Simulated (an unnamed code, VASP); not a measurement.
# SrTiO3 (Tausonite) in two plane-wave programs, part 2 of 2

One calculation is typed for both programs; each brings its own data sets. How far apart do they land? The cell is taken from a series of runs on this material, whose earlier steps may have relaxed, scaled, displaced or heated it; both programs get it as it stands.

VASP 6.6.1 and the unnamed code.

So far: Set-up; VASP: single point, HSE06.

## (3) the unnamed code: single point, HSE06

Level of this step: the unnamed code beside VASP: Kohn-Sham DFT, plane waves, HSE06 (unnamed code).

The unnamed code runs on its PAW soft_1 files.

The same cell, functional and mesh now go to the unnamed code, which takes its cutoff from its data sets.

Input file input.yaml:

```yaml
crystal:
  lattice:
    - [3.90528, 0.0, 0.0]
    - [0.0, 3.90528, 0.0]
    - [0.0, 0.0, 3.7490688]
  atoms:
    - { symbol: Sr, position: [0.5, 0.5, 0.5] }
    - { symbol: Ti, position: [0.0, 0.0, 0.0] }
    - { symbol: O, position: [0.5, 0.0, 0.0] }
    - { symbol: O, position: [0.0, 0.5, 0.0] }
    - { symbol: O, position: [0.0, 0.0, 0.5] }
kpoints:
  mp_grid: { grid: [4, 4, 4] }
  band_path:
    path: [[0.0, 0.0, 0.0], [0.0, 0.5, 0.0], [0.5, 0.5, 0.0], [0.5, 0.5, 0.5]]
    npoints: 1
hamiltonian:
  xc: hse06
  pseudopotentials: { kind: paw, paw: { folder: soft_1 } }
scf:
  occupations: { method: fixed }
  n_extra_bands: 5
output:
  eigenvalues: true
```

Run with:

```console
> dft run input.yaml --threads 2 --pin off --max-ram 73728MiB --backend cuda --events-out ev --progress --plain --runs-dir out --devices 1 --max-vram 13GiB
```

Numbers of over 12 decimals in the logs are rounded to 6 here.

Log:

```text
scf.n_extra_bands = 5 over 20 filled bands (N_el = 40.0): the run solves 25 bands
GPUs: using 1 of 1 available (devices: 1).
Engine: dft, x86_64-unknown-linux-gnu
Pseudopotentials: kind: paw
Pseudopotential: Sr, paw, valence charge 10, recommended cutoff 420 eV (normal), soft_1/Sr.paw
Pseudopotential: Ti, paw, valence charge 12, recommended cutoff 420 eV (normal), soft_1/Ti.paw
Pseudopotential: O, paw, valence charge 6, recommended cutoff 420 eV (normal), soft_1/O.paw
Functional definition: HSE06
  parameter a = 0.25
  parameter omega = 0.11/bohr
  exchange = pbe_x - a*pbe_x_sr(omega) + a*exact_x_sr(omega)
  correlation = pbe_c
davidson cushion auto → on  (no smearing: the cushion is to keep the highest requested band from converging to the state above it; pin scf.eigensolver.cushion to override)
device memory: the entry about to start is reckoned to put 0.6 GiB on a device that reports 52.2 GiB free (of which the cap on the GPU budget leaves the run 13.0 GiB)
GPU FFT provider: cuFFT
GPU libraries: cuBLAS 13.8.2, cuFFT 12.4.0, cuSOLVER 12.3.4
Crystal: 5 atoms, lattice volume = 57.178 Å³
Basis set: ecut = 420 eV, 1125 PW (Γ)
Bands: 25, of which v1, the nominal top of the filled ones, is band 20 counted from 1 (19 counted from 0)
Symmetry: 16 space group operations
Space group: P4/mmm (ITA 123), of the structure as read, at distance tolerance 3.9e-5 Å
k-points: 18 of 64
Non-local potential: Sr, projectors of the file, l = 0: 3, l = 1: 2, l = 2: 2
Non-local potential: Ti, projectors of the file, l = 0: 3, l = 1: 2, l = 2: 3, l = 3: 1
Non-local potential: O, projectors of the file, l = 0: 2, l = 1: 2, l = 2: 1
PAW form: soft (Blöchl's): semilocal exchange-correlation on the pseudo side does not see the compensation charge
PAW frozen core: Sr, regenerated for the run's functional, and the local potential with it (the file was generated under x = pbe(κ = 0.804, μ = 0.219515), c = pbe(β = 0.066725))
PAW frozen core: Ti, regenerated for the run's functional, and the local potential with it (the file was generated under x = pbe(κ = 0.804, μ = 0.219515), c = pbe(β = 0.066725))
PAW frozen core: O, regenerated for the run's functional, and the local potential with it (the file was generated under x = pbe(κ = 0.804, μ = 0.219515), c = pbe(β = 0.066725))
PAW one-centre angular grid: Sr, 110 points (default); XC on 64 Gauss nodes
PAW one-centre angular grid: Ti, 590 points (default); XC on 64 Gauss nodes
PAW one-centre angular grid: O, 110 points (default); XC on 96 Gauss nodes
Initial density: superposition of atomic densities (chi_scale 0.1, normalization cell, long waves kept (reshape's long-wave potential 0.00 eV rms))
Initial wavefunctions: pseudopotential atomic-orbital guess
GPU buffer pool allocated for 19683 grid points (all kernels)
GPU transforms: local potential and band sums: pruned to the plane-wave sphere, on 27×27×25
Functional: x = pbe(κ = 0.804, μ = 0.219515), c = pbe(β = 0.066725), warm-up for x = pbe(κ = 0.804, μ = 0.219515) + 0.25 (exact − pbe) at short range (hse, ω = 0.207870 Å⁻¹), c = pbe(β = 0.066725); HSE06 as pw.x's `hse` composes it (authors' and Libxc's form: `xc: wpbeh`)
SCF iter   1: F=—  HF=-7754.156899 eV  |F-HF|=—  |Δ(HF+E_count)|=         —  Δρ=4.84e-2  dr2=1.24e0  ethr=1.00e-1  ⟨swp⟩=4.4  Hψ=1316  notcnv=0
preconditioner: auto → none  [insulator: Δε(μ)=2.303 eV  Ē_g=13.285 eV  n_scr=18 (ndim 8)  ℏωp=26.9 eV  f_vac=0.000]
SCF iter   2: F=—  HF=-7754.334518 eV  |F-HF|=—  |Δ(HF+E_count)|=   1.78e-1  Δρ=3.83e-2  dr2=6.62e-1  ethr=3.10e-3  ⟨swp⟩=4.8  Hψ=1429  notcnv=0  defer=3
SCF iter   3: F=—  HF=-7754.343469 eV  |F-HF|=—  |Δ(HF+E_count)|=   8.95e-3  Δρ=2.75e-2  dr2=4.69e-1  ethr=1.65e-3  ⟨swp⟩=4.3  Hψ=1255  notcnv=0  defer=1
iter 4 solved again at ethr=3.65e-5 eV; its pass at ethr=1.17e-3 eV (dr2=1.46e-2 eV) is discarded
SCF iter   4: F=—  HF=-7754.296889 eV  |F-HF|=—  |Δ(HF+E_count)|=   4.66e-2  Δρ=5.81e-3  dr2=1.35e-2  ethr=3.65e-5  ⟨swp⟩=3.7  Hψ=2276  notcnv=0  defer=3
SCF iter   5: F=—  HF=-7754.301037 eV  |F-HF|=—  |Δ(HF+E_count)|=   4.15e-3  Δρ=3.82e-3  dr2=8.27e-3  ethr=3.37e-5  ⟨swp⟩=3.8  Hψ=1313  notcnv=0  defer=2
SCF iter   6: F=—  HF=-7754.299343 eV  |F-HF|=—  |Δ(HF+E_count)|=   1.69e-3  Δρ=1.90e-3  dr2=1.95e-3  ethr=2.07e-5  ⟨swp⟩=3.3  Hψ=1132  notcnv=0
SCF iter   7: F=-7754.298877 eV  HF=-7754.298892 eV  |F-HF|=1.45e-5  |Δ(HF+E_count)|=   4.51e-4  Δρ=2.93e-4  dr2=3.14e-5  ethr=4.87e-6  ⟨swp⟩=3.1  Hψ=1093  notcnv=0
SCF 1 stopped early in 7 iterations: F = -7754.298877 eV  dr2 = 3.14e-5
  greatest PAW one-centre occupation: 0.999 electrons in one spin orbital (limit 2), on the Ti atom at site 1 (counted from 0), in its partial waves of l = 0
device memory: the entry about to start is reckoned to put 1.3 GiB on a device that reports 52.1 GiB free (of which the cap on the GPU budget leaves the run 13.0 GiB)
GPU FFT provider: cuFFT
GPU libraries: cuBLAS 13.8.2, cuFFT 12.4.0, cuSOLVER 12.3.4
Initial density: handed on by an earlier stage of this run
Initial wavefunctions: those handed on with the density
GPU buffer pool allocated for 19683 grid points (all kernels)
GPU transforms: local potential and band sums: pruned to the plane-wave sphere, on 27×27×25
Functional: x = pbe(κ = 0.804, μ = 0.219515) + 0.25 (exact − pbe) at short range (hse, ω = 0.207870 Å⁻¹), c = pbe(β = 0.066725); HSE06 as pw.x's `hse` composes it (authors' and Libxc's form: `xc: wpbeh`)
Exchange kernel: α = 0.2500, screened, ω = 0.2079 Å⁻¹, Wigner–Seitz truncation, v(0) = 1030.8832 eV·Å³, q-mesh 4×4×4, nearest image of the exchange supercell L = 15.00 Å, pair-density grid 20×20×18, without the augmentation charges, whose exchange is taken in its separable form by FFT convolution over the k-point mesh (sized by the pseudopotential files, 27×27×27 at the most), smooth part of the exact exchange by density-matrix convolution in up to 1.92 GiB of GPU memory as planned if the GPU has room (build and FFT work areas not counted)
Frozen-core exchange: fock
SCF iter   1: F=—  HF=-7756.250366 eV  |F-HF|=—  |Δ(HF+E_count)|=         —  Δρ=2.69e-2  dr2=6.00e-1  ethr=7.86e-7  ⟨swp⟩=9.0  Hψ=2655  notcnv=0
preconditioner: auto → none  [insulator: Δε(μ)=4.140 eV  Ē_g=15.482 eV  n_scr=18 (ndim 8)  ℏωp=26.9 eV  f_vac=0.000]
SCF iter   2: F=—  HF=-7756.099915 eV  |F-HF|=—  |Δ(HF+E_count)|=   1.50e-1  Δρ=8.42e-3  dr2=5.46e-2  ethr=7.86e-7  ⟨swp⟩=7.2  Hψ=2236  notcnv=0  defer=7
[...]
SCF iter   4: F=—  HF=-7756.110261 eV  |F-HF|=—  |Δ(HF+E_count)|=   2.98e-3  Δρ=3.01e-3  dr2=6.73e-3  ethr=7.86e-7  ⟨swp⟩=5.1  Hψ=1883  notcnv=0
SCF iter   5: F=—  HF=-7756.109273 eV  |F-HF|=—  |Δ(HF+E_count)|=   9.88e-4  Δρ=1.18e-3  dr2=1.04e-3  ethr=7.86e-7  ⟨swp⟩=4.0  Hψ=1463  notcnv=0
SCF iter   6: F=—  HF=-7756.111113 eV  |F-HF|=—  |Δ(HF+E_count)|=   1.84e-3  Δρ=1.82e-3  dr2=1.83e-3  ethr=7.86e-7  ⟨swp⟩=4.0  Hψ=1371  notcnv=0
SCF iter   7: F=—  HF=-7756.110764 eV  |F-HF|=—  |Δ(HF+E_count)|=   3.50e-4  Δρ=7.97e-4  dr2=4.36e-4  ethr=7.86e-7  ⟨swp⟩=3.8  Hψ=1228  notcnv=0
SCF iter   8: F=—  HF=-7756.110667 eV  |F-HF|=—  |Δ(HF+E_count)|=   9.64e-5  Δρ=2.01e-4  dr2=3.38e-5  ethr=7.86e-7  ⟨swp⟩=4.0  Hψ=1267  notcnv=0
SCF iter   9: F=-7756.110658 eV  HF=-7756.110661 eV  |F-HF|=2.68e-6  |Δ(HF+E_count)|=   6.46e-6  Δρ=6.37e-5  dr2=8.66e-6  ethr=7.01e-8  ⟨swp⟩=3.2  Hψ=1080  notcnv=0
SCF 2 stopped early in 9 iterations: F = -7756.110658 eV  dr2 = 8.66e-6
hybrid outer 1: dexx = +2.855e-2 eV, tail = 8.52e-5 eV
GPU FFT provider: cuFFT
GPU libraries: cuBLAS 13.8.2, cuFFT 12.4.0, cuSOLVER 12.3.4
GPU buffer pool allocated for 19683 grid points (all kernels)
GPU transforms: local potential and band sums: pruned to the plane-wave sphere, on 27×27×25
Exchange kernel: α = 0.2500, screened, ω = 0.2079 Å⁻¹, Wigner–Seitz truncation, v(0) = 1030.8832 eV·Å³, q-mesh 4×4×4, nearest image of the exchange supercell L = 15.00 Å, pair-density grid 20×20×18, without the augmentation charges, whose exchange is taken in its separable form by FFT convolution over the k-point mesh (sized by the pseudopotential files, 27×27×27 at the most), smooth part of the exact exchange by density-matrix convolution in up to 1.92 GiB of GPU memory as planned if the GPU has room (build and FFT work areas not counted)
Frozen-core exchange: fock
SCF iter   1: F=—  HF=-7756.110002 eV  |F-HF|=—  |Δ(HF+E_count)|=         —  Δρ=1.57e-4  dr2=1.49e-5  ethr=1.06e-6  ⟨swp⟩=3.0  Hψ=1065  notcnv=0
preconditioner: auto → none  [insulator: Δε(μ)=3.380 eV  Ē_g=14.798 eV  n_scr=18 (ndim 8)  ℏωp=26.9 eV  f_vac=0.000]
iter 2 solved again at ethr=4.25e-10 eV; its pass at ethr=3.21e-8 eV (dr2=1.70e-7 eV) is discarded
SCF iter   2: F=—  HF=-7756.110000 eV  |F-HF|=—  |Δ(HF+E_count)|=   2.36e-6  Δρ=3.23e-5  dr2=4.56e-7  ethr=4.25e-10  ⟨swp⟩=4.2  Hψ=2517  notcnv=0
SCF iter   3: F=-7756.110001 eV  HF=-7756.110001 eV  |F-HF|=5.85e-8  |Δ(HF+E_count)|=   1.45e-6  Δρ=1.39e-5  dr2=7.19e-8  ethr=4.25e-10  ⟨swp⟩=4.5  Hψ=1546  notcnv=0
SCF 3 converged in 3 iterations: F = -7756.110001 eV  dr2 = 7.19e-8
hybrid outer 2: dexx = +1.401e-6 eV, tail = 1.92e-7 eV, Δε = 2.86e-3 eV (about 1.57e-4 eV left of the loop's levels)
the search or the solves at the SCF's close seem to have found levels that the self-consistency loop had missed (the run counts 1). By its estimate they hold under 1e-12 electrons; where the run keeps them, the occupations were computed again with them
device memory: the entry about to start is reckoned to put 0.4 GiB on a device that reports 52.7 GiB free (of which the cap on the GPU budget leaves the run 13.0 GiB)
NSCF: frozen V_eff on 4 k-points
hybrid SCF converged: 2 outer / 12 inner (+7 warm-up), last move |dexx| = 1.40e-6 eV, tail = 1.92e-7 eV
Stability not checked: this state was not tested for a lower state beside it, because the functional holds exact exchange (a hybrid, or Hartree-Fock), whose exchange loop this test does not read (fock_operator; see scf.lower_state_search)
Free energy (F): -7756.110001 eV
Frozen-core exchange: fock
Harris-Foulkes:  -7756.110001 eV  (|F-HF|=5.85e-8)
Internal energy: -7756.110001 eV  (E = F + TS)
E sigma→0 (E₀):  -7756.110001 eV
Fermi energy:    9.530178 eV
--- Per-component energies (eV) ---
  E_band       = -269.267690
  E_kinetic    = 1028.993945
  E_local      = -2393.835729  (includes V_loc(G=0)·N_el)
  E_nonlocal   = 440.589641
  E_hartree    = 830.295167
  E_xc         = -410.091283
  E_vxc        = -464.136590  (∫ρ·V_xc dr)
  E_exx        = -122.255640  (= α·E_x^exact, valence–valence)
  E_paw        = -4199.563257  (= ΣΔE_a)
  E_vpaw       = -296.965377  (= ΣTr[D̂ρ^β])
  E_aug_tail   = 0.002228  (compensation charges beyond the density's cutoff)
  E_ewald      = -2929.621137
  E_core_change = -0.623936  (= ΣΔE_core)
  E_smearing   = -0.000000  (= −TS)
  E_closure    = -0.000000  (closes the sum)
  Σ components = -7756.110001   (vs F -7756.110001, Δ=0.00e0)
--- Band table (eV; the first three rows and the last of 18) ---
  k-point 0: bands = [... 16 lower, 8.2712, 9.1663, 9.1663, 9.1776, 12.9068, 12.9690, 12.9690, 15.4485, ... 1 higher]
  k-point 1: bands = [... 16 lower, 7.7154, 7.7345, 8.8695, 8.8695, 13.0294, 14.3348, 14.3348, 15.4637, ... 1 higher]
  k-point 2: bands = [... 16 lower, 6.8394, 7.2738, 8.6967, 8.6967, 13.1604, 15.4737, 15.5289, 15.5289, ... 1 higher]
  k-point 17: bands = [... 16 lower, 5.6495, 9.4529, 9.5302, 9.5302, 15.9422, 16.1928, 16.1928, 18.2197, ... 1 higher]
```

Elapsed: 9.6 s, on 1 × NVIDIA H100 80GB HBM3 (shared by up to 6 runs) with 2 threads of AMD EPYC 7R13 (Zen 3), shared host; peak memory 1.2 GiB.

The column dr2 measures how far the density is from self-consistency, as an energy; F and HF (Harris–Foulkes) agree once it is small.

## (4) Side by side

Known differences besides the potentials themselves: exact exchange at q = 0 is treated differently, which shows on coarse meshes; VASP keeps PBE cores, the unnamed code makes them for the functional; fixed occupations in the unnamed code, narrow Gaussian smearing in VASP; the cutoff is 420 eV in the unnamed code and 520 eV in VASP; VASP takes a coarser grid for exact exchange (PRECFOCK = Fast). Total energies have different zeros and are not compared.

Both answers:

| quantity | unnamed code | VASP | difference |
| --- | --- | --- | --- |
| gap on the k mesh (eV) | 3.377 | 3.329 | +0.047 |

A gap on the mesh is an upper bound, since the band edges may lie between its points.

## (5) Results

* difference in gap on the k mesh (single point, HSE06): 0.047 eV

The difference in gap on the k mesh is 0.047 eV (single point, HSE06), within the 0.08 eV picked in this series as the mark of a large difference. Such differences can come from data sets, numerical settings and the points named under the comparisons, not from the functional's error against experiment.

[Lines on the potential files, build, host, timing and source positions are cut from VASP's logs without a mark.]

[Logs are printed without paths, hosts, clocks, repeated set-up lines and the standing remarks that a program may print on its own settings, such as how far it seeks lower states.]

[Hosts, paths, dates, database ids (printed as entryN), source tags and the programs' standing remarks are cut or masked in the printed files.]

[VASP runs that did not converge can be left out without a line of their own.]
